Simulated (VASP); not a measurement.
# RbCdF3 in VASP 6.6.1, single-point calculation

INCAR

```
PREC = Accurate
LWAVE = .FALSE.
ISIF = 2
LASPH = .TRUE.
IBRION = -1
ISMEAR = 1
LREAL = .FALSE.
NELM = 75
NBANDS = 29
ENCUT = 520
NSW = 0
GGA = PE
SIGMA = 0.4
LCHARG = .FALSE.
EDIFF = 1E-7
```

KPOINTS

```
KPOINTS created by Atomic Simulation Environment
0
Gamma
6 6 6
0 0 0
```

POSCAR

```
Rb Cd F
 1.0000000000000000
     4.4145942294636367   -0.0000000000000000   -0.0000000000000000
     0.0000000000000000    4.4145942294636367    0.0000000000000000
    -0.0000000000000000    0.0000000000000000    4.4145942294636367
 Rb  Cd  F
   1   1   3
Cartesian
  0.0000000000000000 -0.0000000000000000 -0.0000000000000000
  2.2072971147318183  2.2072971147318183  2.2072971147318183
 -0.0000000000000000  2.2072971147318183  2.2072971147318183
  2.2072971147318183  0.0000000000000000  2.2072971147318183
  2.2072971147318183  2.2072971147318183 -0.0000000000000000
```

The recommended PBE PAW datasets give the neutral cell 42 valence electrons.

Command

```
mpirun -np 1 vasp_std
```

OSZICAR

```
N       E                     dE             d eps       ncg     rms          rms(c)
DAV:   1     0.310409274202E+03    0.31041E+03   -0.23381E+04  1160   0.142E+03
DAV:   2    -0.456016148373E+01   -0.31497E+03   -0.30713E+03  1372   0.344E+02
DAV:   3    -0.216352604551E+02   -0.17075E+02   -0.17004E+02  1390   0.846E+01
DAV:   4    -0.219629844582E+02   -0.32772E+00   -0.32740E+00  1642   0.978E+00
DAV:   5    -0.219689563448E+02   -0.59719E-02   -0.59714E-02  1392   0.934E-01    0.128E+01
DAV:   6    -0.192147279246E+02    0.27542E+01   -0.87120E+00  1560   0.367E+01    0.913E+00
DAV:   7    -0.192736982271E+02   -0.58970E-01   -0.13643E+00  1225   0.845E+00    0.570E+00
DAV:   8    -0.192654630484E+02    0.82352E-02   -0.32140E-01  1240   0.415E+00    0.107E+00
DAV:   9    -0.192426162389E+02    0.22847E-01   -0.94346E-02  1382   0.255E+00    0.139E-01
DAV:  10    -0.192436871579E+02   -0.10709E-02   -0.61241E-03  1306   0.644E-01    0.162E-01
DAV:  11    -0.192438229461E+02   -0.13579E-03   -0.17249E-04  1448   0.928E-02    0.535E-02
DAV:  12    -0.192439187061E+02   -0.95760E-04   -0.10305E-04  1205   0.773E-02    0.303E-02
DAV:  13    -0.192439200631E+02   -0.13570E-05   -0.35258E-06  1408   0.156E-02    0.730E-03
DAV:  14    -0.192439201617E+02   -0.98586E-07   -0.22008E-07  1139   0.452E-03
   1 F= -.19243920E+02 E0= -.19248509E+02  d E =0.137653E-01
```

From OUTCAR

```
k-points           NKPTS =     20   k-points in BZ     NKDIM =     20   number of bands    NBANDS=     29

   NELECT =      42.0000    total number of electrons

   dimension x,y,z NGX =    36 NGY =   36 NGZ =   36
   dimension x,y,z NGXF=    72 NGYF=   72 NGZF=   72

  energy-cutoff  :      520.00
  volume of cell :       86.03
      direct lattice vectors                 reciprocal lattice vectors
     4.414594229  0.000000000  0.000000000     0.226521385  0.000000000  0.000000000
     0.000000000  4.414594229  0.000000000     0.000000000  0.226521385  0.000000000
     0.000000000  0.000000000  4.414594229     0.000000000  0.000000000  0.226521385

 k-points in reciprocal lattice and weights: KPOINTS created by Atomic Simulation Env
   0.00000000  0.00000000  0.00000000       0.005
   0.16666667  0.00000000  0.00000000       0.028
   0.33333333  0.00000000  0.00000000       0.028
   0.50000000  0.00000000  0.00000000       0.014
   0.16666667  0.16666667  0.00000000       0.056
   0.33333333  0.16666667  0.00000000       0.111
   0.50000000  0.16666667  0.00000000       0.056
   0.33333333  0.33333333  0.00000000       0.056
   ...

 E-fermi :  -1.1795

 k-point     1 :       0.0000    0.0000    0.0000
  band No.  band energies     occupation
      1     -25.2750      2.00000
      2     -22.1604      2.00000
      3     -21.8999      2.00000
      4     -21.8999      2.00000
      5      -9.3605      2.00000
      6      -9.3605      2.00000
      7      -9.3605      2.00000
      8      -6.4192      2.00000
      9      -6.4192      2.00000
     10      -6.4192      2.00000
     11      -5.9916      2.00000
     12      -5.9916      2.00000
     13      -4.5700      2.00000
     14      -4.5700      2.00000
     15      -4.5700      2.00000
     16      -3.0645      2.00000
     17      -3.0645      2.00000
     18      -3.0645      2.00000
     19      -2.9266      2.00000
     20      -2.9266      2.00000
     21      -2.9266      2.00000
     22       1.8312     -0.00000
     23       6.7780     -0.00000
     24       6.7780     -0.00000
     25       7.7129      0.00000
     26       9.3744      0.00000
     27       9.3744      0.00000
     28       9.3744      0.00000
     29      11.1375      0.00000

 k-point     2 :       0.1667    0.0000    0.0000
  band No.  band energies     occupation
      1     -25.2696      2.00000
      2     -22.1451      2.00000
      3     -21.9030      2.00000
      4     -21.8989      2.00000
      5      -9.3721      2.00000
      6      -9.3501      2.00000
      7      -9.3501      2.00000
      8      -6.5547      2.00000
      9      -6.4613      2.00000
     10      -6.4613      2.00000
     11      -6.4183      2.00000
     12      -5.9913      2.00000
     13      -4.5515      2.00000
     14      -4.5515      2.00000
     15      -4.0983      2.00000
     16      -3.1006      2.00000
     17      -3.0547      2.00000
     18      -3.0547      2.00000
     19      -3.0214      2.00000
     20      -2.9213      2.00000
     21      -2.9213      2.00000
     22       2.3051     -0.00000
     23       6.9235      0.00000
     24       6.9662      0.00000
     25       7.8494      0.00000
     26       9.1884      0.00000
     27       9.1884      0.00000
     28       9.4294      0.00000
     29      11.2252      0.00000

 ...

  Total        2.0042289      2.0042289      2.0042289      0.0000000      0.0000000     -0.0000000
  in kB       37.3237712     37.3237712     37.3237712      0.0000000      0.0000000     -0.0000000
  external PRESSURE =      37.3237712 kB  Pullay stress =       0.0000000 kB

 POSITION                                       TOTAL-FORCE (eV/Angst)
 -----------------------------------------------------------------------------------
      0.00000      0.00000      0.00000         0.000000      0.000000      0.000000
      2.20730      2.20730      2.20730         0.000000      0.000000      0.000000
      0.00000      2.20730      2.20730         0.000000      0.000000      0.000000
      2.20730      0.00000      2.20730         0.000000      0.000000      0.000000
      2.20730      2.20730      0.00000         0.000000      0.000000      0.000000
 -----------------------------------------------------------------------------------
    total drift:                                0.000000      0.000000      0.000000

  FREE ENERGIE OF THE ION-ELECTRON SYSTEM (eV)
  ---------------------------------------------------
  free  energy   TOTEN  =       -19.2439201617 eV

  energy  without entropy=      -19.2576854354  energy(sigma->0) =      -19.24850859
```

It converged. Results: gap between bands v and c on the k mesh 3.20 eV; least direct gap on the k mesh 4.76 eV; pressure 3.7 GPa. Band v is the last that the valence electrons fill when counted band by band, and c is the next.

One setting is odd (smearing far too wide), but here it hardly changes the result.

On sound settings PBE gives a gap of 3.20 eV on its mesh and a pressure of 3.8 GPa for the intended cell. This run's energy (σ→0) differs from it by 0 meV an atom.

The run took about 39 s on one core of a shared host (Intel Xeon Platinum 8488C) and held 0.22 GiB at most.
